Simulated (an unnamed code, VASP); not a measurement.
# Ti2O3 (Tistarite): VASP beside the unnamed code, part 2 of 2

One calculation is typed for both programs; each brings its own data sets. How far apart do they land? The cell is taken from a series of runs on this material, whose earlier steps may have relaxed, scaled, displaced or heated it; both programs get it as it stands.

VASP 6.6.1 and the unnamed code.

So far: Starting point; VASP: relaxation of cell and atoms, BLYP with D3(BJ).

### 3. The unnamed code: relaxation of cell and atoms, BLYP with D3(BJ)

Level of this step: the unnamed code beside VASP: Kohn-Sham DFT, plane waves, BLYP with D3(BJ) (unnamed code).

The unnamed code runs on its default PAW (the set named soft_2) files.

The same cell, functional (in two slightly different forms), mesh and smearing now go to the unnamed code, which takes its cutoff from its data sets.

input.yaml reads:

```yaml
crystal:
  lattice:
    - [2.5745, 1.486388268, 4.5473333333]
    - [-2.5745, 1.486388268, 4.5473333333]
    - [0.0, -2.9727765361, 4.5473333333]
  atoms:
    - { symbol: Ti, position: [0.345, 0.345, 0.345] }
    - { symbol: Ti, position: [0.155, 0.155, 0.155] }
    - { symbol: Ti, position: [0.655, 0.655, 0.655] }
    - { symbol: Ti, position: [0.845, 0.845, 0.845] }
    - { symbol: O, position: [0.567, 0.933, 0.25] }
    - { symbol: O, position: [0.25, 0.567, 0.933] }
    - { symbol: O, position: [0.933, 0.25, 0.567] }
    - { symbol: O, position: [0.433, 0.067, 0.75] }
    - { symbol: O, position: [0.75, 0.433, 0.067] }
    - { symbol: O, position: [0.067, 0.75, 0.433] }
kpoints:
  mp_grid: { grid: [9, 9, 9] }
hamiltonian:
  xc: blyp
  dispersion: d3bj
scf:
  occupations: { method: gaussian, width: 0.1 }
output:
  forces: true
  stress: true
  eigenvalues: true
relax:
  adjacent_minimum: "off"
  f_tol: 0.005
  max_steps: 60
  cell: { stress_tol: 0.03 }
```

Command:

```bash
> dft run input.yaml --threads 4 --pin off --max-ram 16384MiB --backend cpu --events-out ev --progress --plain --runs-dir out
```

Numbers of over 12 decimals in the logs are rounded to 6 here.

Output:

```text
Engine: dft, x86_64-unknown-linux-gnu
Pseudopotentials: kind: paw
Pseudopotential: Ti, paw, valence charge 12, recommended cutoff 420 eV (normal), Ti.paw
Pseudopotential: O, paw, valence charge 6, recommended cutoff 420 eV (normal), O.paw
Functional definition: BLYP
  parameter beta = 0.0042
  parameter a = 0.04918
  parameter b = 0.132
  parameter c = 0.2533
  parameter d = 0.349
  exchange = b88_x(beta = beta)
  correlation = lyp_c(a = a, b = b, c = c, d = d)
Crystal: 10 atoms, lattice volume = 104.408 Å³
Basis set: ecut = 420 eV, 2019 PW (Γ), exchange–correlation on 80×80×80 points (8 copies of the dense FFT grid, shifted against one another)
Bands: 52, of which v1, the nominal top of the filled ones, is band 42 counted from 1 (41 counted from 0)
Symmetry: 12 space group operations
Space group: R-3c (ITA 167), of the structure as read, at distance tolerance 4.7e-5 Å
k-points: 85 of 729
Non-local potential: Ti, projectors of the file, l = 0: 3, l = 1: 2, l = 2: 3, l = 3: 1
Non-local potential: O, projectors of the file, l = 0: 2, l = 1: 2, l = 2: 1
PAW form: soft (Blöchl's): semilocal exchange-correlation on the pseudo side does not see the compensation charge
PAW frozen core: Ti, regenerated for the run's functional, and the local potential with it (the file was generated under x = pbe(κ = 0.804, μ = 0.219515), c = pbe(β = 0.066725))
PAW frozen core: O, regenerated for the run's functional, and the local potential with it (the file was generated under x = pbe(κ = 0.804, μ = 0.219515), c = pbe(β = 0.066725))
PAW one-centre angular grid: Ti, 590 points (default); XC on 64 Gauss nodes
PAW one-centre angular grid: O, 110 points (default); XC on 64 Gauss nodes
Initial density: superposition of atomic densities (neutral atoms: chi_scale 0, normalization atom), corrected by the library's trained network
Initial wavefunctions: pseudopotential atomic-orbital guess
Functional: x = b88, c = lyp
SCF iter   1: F=—  HF=-13461.699046 eV  |F-HF|=—  |Δ(HF+E_count)|=         —  Δρ=2.19e-2  dr2=3.41e-1  ethr=1.77e-3  ⟨swp⟩=4.1  Hψ=15986  notcnv=0
preconditioner: auto → LDOS  [metal: Δε(μ)=0.019 eV  Ē_g=9.839 eV  σ=0.100 eV  W_gap=0.11  n_scr=26 (ndim 8)  ℏωp=26.2 eV  f_vac=0.017  D(μ)=2.58/eV (n_scr^D=14)  β→1.0]
SCF iter   2: F=—  HF=-13461.809952 eV  |F-HF|=—  |Δ(HF+E_count)|=   1.11e-1  Δρ=3.21e-2  dr2=8.29e-1  ethr=4.06e-4  ⟨swp⟩=2.5  Hψ=8083  notcnv=0  defer=132  recentre
SCF iter   3: F=—  HF=-13461.620751 eV  |F-HF|=—  |Δ(HF+E_count)|=   1.89e-1  Δρ=3.10e-3  dr2=6.86e-3  ethr=4.06e-4  ⟨swp⟩=2.0  Hψ=7216  notcnv=0  defer=132
SCF iter   4: F=—  HF=-13461.619920 eV  |F-HF|=—  |Δ(HF+E_count)|=   8.31e-4  Δρ=4.22e-4  dr2=7.91e-5  ethr=8.17e-6  ⟨swp⟩=2.0  Hψ=6890  notcnv=0  defer=130
SCF iter   5: F=—  HF=-13461.619969 eV  |F-HF|=—  |Δ(HF+E_count)|=   4.92e-5  Δρ=5.18e-5  dr2=1.51e-6  ethr=9.42e-8  ⟨swp⟩=2.4  Hψ=8196  notcnv=0  defer=130
SCF iter   6: F=-13461.619970 eV  HF=-13461.619970 eV  |F-HF|=5.89e-9  |Δ(HF+E_count)|=   1.01e-6  Δρ=8.45e-6  dr2=5.47e-8  ethr=1.19e-10  ⟨swp⟩=12.0  Hψ=19695  notcnv=0
SCF 1 converged in 6 iterations: F = -13461.619970 eV  dr2 = 5.47e-8
  greatest PAW one-centre occupation: 0.999 electrons in one spin orbital (limit 2), on the Ti atom at site 3 (counted from 0), in its partial waves of l = 0
relax step   1: F+E_penalty+E_count = -13461.61997000 eV  Δ(F+E_penalty+E_count) = +0.000e0 eV  max|allowed force component| = 1.435e-1 eV/Å  Δτ_max = 0.0000 Å  P = -3.134 GPa  Ω = 104.408 Å³  (6 SCF iters, dr2 threshold 1.00e-7 eV, accepted)
[...]
relax step   7: F+E_penalty+E_count = -13461.67087944 eV  Δ(F+E_penalty+E_count) = -2.504e-4 eV  max|allowed force component| = 3.158e-4 eV/Å  Δτ_max = 0.0005 Å  P = +0.001 GPa  Ω = 103.066 Å³  energy of the carried Pulay correction = +1.467e-4 eV  (5 SCF iters, dr2 threshold 6.51e-8 eV, accepted)
[...]
relax step   8: F+E_penalty+E_count = -13461.67068481 eV  Δ(F+E_penalty+E_count) = +1.946e-4 eV  max|allowed force component| = 2.855e-4 eV/Å  Δτ_max = 0.0000 Å  P = -0.001 GPa  Ω = 103.066 Å³  stress off target by 7.68e-3 GPa  SCF on the basis re-selected at this cell (its energy is not comparable with the rows above)  (5 SCF iters)
basis re-selected at this cell: Δ(F+E_penalty+E_count) = +1.946e-4 eV, ΔP = -0.001 GPa vs the last step (what re-selecting the basis moved, of the pressure what is left beyond the Pulay correction that the steps carried, after the strain that the cell walked since its last selection, with what the two solves' SCF thresholds leave and, on support functions, any second-order correction that the steps lacked; it is no m [...]
SCF converged after 5 iterations
Free energy (F): -13461.670685 eV
Harris-Foulkes:  -13461.670685 eV  (|F-HF|=2.00e-11)
Internal energy: -13461.650767 eV  (E = F + TS)
E sigma→0 (E₀):  -13461.660726 eV
Entropy (-TS):   -0.019918 eV (-1.992 meV/atom)
Fermi energy:    14.001556 eV
--- Per-component energies (eV) ---
  E_band       = -584.027747
  E_kinetic    = 2156.579623
  E_local      = -5178.838670  (includes V_loc(G=0)·N_el)
  E_nonlocal   = 318.916940
  E_hartree    = 2029.897878
  E_xc         = -827.923065
  E_vxc        = -1045.327076  (∫ρ·V_xc dr)
  E_paw        = -5187.906194  (= ΣΔE_a)
  E_vpaw       = -895.170083  (= ΣTr[D̂ρ^β])
  E_aug_tail   = 0.015654  (compensation charges beyond the density's cutoff)
  E_ewald      = -6765.760442
  E_disp       = -6.716754  (pairwise vdW)
  E_core_change = 0.084263  (= ΣΔE_core)
  E_smearing   = -0.019918  (= −TS)
  E_closure    = 0.000000  (closes the sum)
  Σ components = -13461.670685   (vs F -13461.670685, Δ=0.00e0)
--- Forces (eV/Å), atoms counted from 1 ---
  atom   1  Ti     0.00000000     0.00000000    -0.00009449
  atom   2  Ti    -0.00000000    -0.00000000     0.00009449
  atom   3  Ti    -0.00000000    -0.00000000     0.00009449
  atom   4  Ti     0.00000000     0.00000000    -0.00009449
  atom   5  O     -0.00028550    -0.00000000     0.00000000
  atom   6  O      0.00014275    -0.00024725    -0.00000000
  atom   7  O      0.00014275     0.00024725     0.00000000
  atom   8  O      0.00028550     0.00000000     0.00000000
  atom   9  O     -0.00014275     0.00024725     0.00000000
  atom  10  O     -0.00014275    -0.00024725    -0.00000000
  max |Σ_I F_I| component: 3.63e-18 eV/Å
--- Stress (GPa, compression-positive) ---
       -0.004675      -0.000000       0.000000
       -0.000000      -0.004675      -0.000000
        0.000000      -0.000000       0.007679
  P = ⅓ Tr σ = -0.0006 GPa (-0.006 kbar)
--- Band table (eV; the first three rows and the last of 85) ---
  k-point 0: bands = [... 38 lower, 9.8751, 9.9598, 13.1417, 13.9348, 13.9348, 14.3915, 14.3915, 14.4056, ... 6 higher]
  k-point 1: bands = [... 38 lower, 9.8192, 9.9077, 13.1731, 13.8340, 13.9895, 14.3498, 14.4414, 14.5074, ... 6 higher]
  k-point 2: bands = [... 38 lower, 9.6431, 9.7992, 13.2396, 13.6473, 14.1176, 14.3142, 14.5411, 14.5595, ... 6 higher]
  k-point 84: bands = [... 38 lower, 9.2938, 9.4117, 14.1443, 14.2594, 14.3471, 14.3913, 14.5546, 14.6007, ... 6 higher]
--- Relaxed structure (6 steps of the walk, 6 accepted, 2 SCFs on fresh bases) ---
  F+E_penalty+E_count = -13461.67068481 eV   max|allowed force component| = 2.855e-4 eV/Å   (the final SCF, on the basis selected at the relaxed cell)
  cell:  # Å, volume = 103.0659 Å³
    - [2.537969, 1.465297, 4.619037]
    - [-2.537969, 1.465297, 4.619037]
    - [0, -2.930595, 4.619037]
  atoms:
    - { symbol: Ti, position: [0.345810, 0.345810, 0.345810] }
    - { symbol: Ti, position: [0.154190, 0.154190, 0.154190] }
    - { symbol: Ti, position: [0.654190, 0.654190, 0.654190] }
    - { symbol: Ti, position: [0.845810, 0.845810, 0.845810] }
    - { symbol: O, position: [0.564668, 0.935332, 0.25] }
    - { symbol: O, position: [0.250000, 0.564668, 0.935332] }
    - { symbol: O, position: [0.935332, 0.250000, 0.564668] }
    - { symbol: O, position: [0.435332, 0.064668, 0.750000] }
    - { symbol: O, position: [0.75, 0.435332, 0.064668] }
    - { symbol: O, position: [0.064668, 0.75, 0.435332] }
```

Elapsed: 51 s, on 4 threads of Intel Xeon Platinum 8259CL at 2.50GHz (Skylake/Cascade Lake), shared host; peak memory 0.81 GiB.

### 4. Comparison

Known differences besides the potentials themselves: the cutoff is 420 eV in the unnamed code and 600 eV in VASP; the unnamed code makes its cores anew for this functional, VASP keeps those of its PBE data sets; VASP's log shows a relativistic correction to its local exchange, the unnamed code's none; the unnamed code adds a Pulay correction to the stress that steers its cell, VASP none. Total energies have different zeros and are not compared.

The two programs side by side:

| quantity | unnamed code | VASP | difference |
| --- | --- | --- | --- |
| volume (Å³) | 103.07 | 103.43 | -0.35 % |
| edge a after relaxation, in the typed setting (Å) | 5.470 | 5.478 | -0.14 % |

### 5. Outcome

```yaml
difference_in_volume_relaxation_of_cell_and_atoms_blyp_with_d3_bj: -0.35 %
```

What this shows: The difference in volume is -0.35 % (relaxation of cell and atoms, BLYP with D3(BJ)), within the 1.2 % picked in this series as the mark of a large difference, as far as the stopping tolerances let one tell. How closely two codes agree says nothing of how well the functional describes the real material.

[Lines on the potential files, build, host, timing and source positions are cut from VASP's logs without a mark.]

[Logs are printed without paths, hosts, clocks, repeated set-up lines and the standing remarks that a program may print on its own settings, such as how far it seeks lower states.]

[Hosts, paths, dates, database ids (printed as entryN), source tags and the programs' standing remarks are cut or masked in the printed files.]

[VASP runs that did not converge can be left out without a line of their own.]
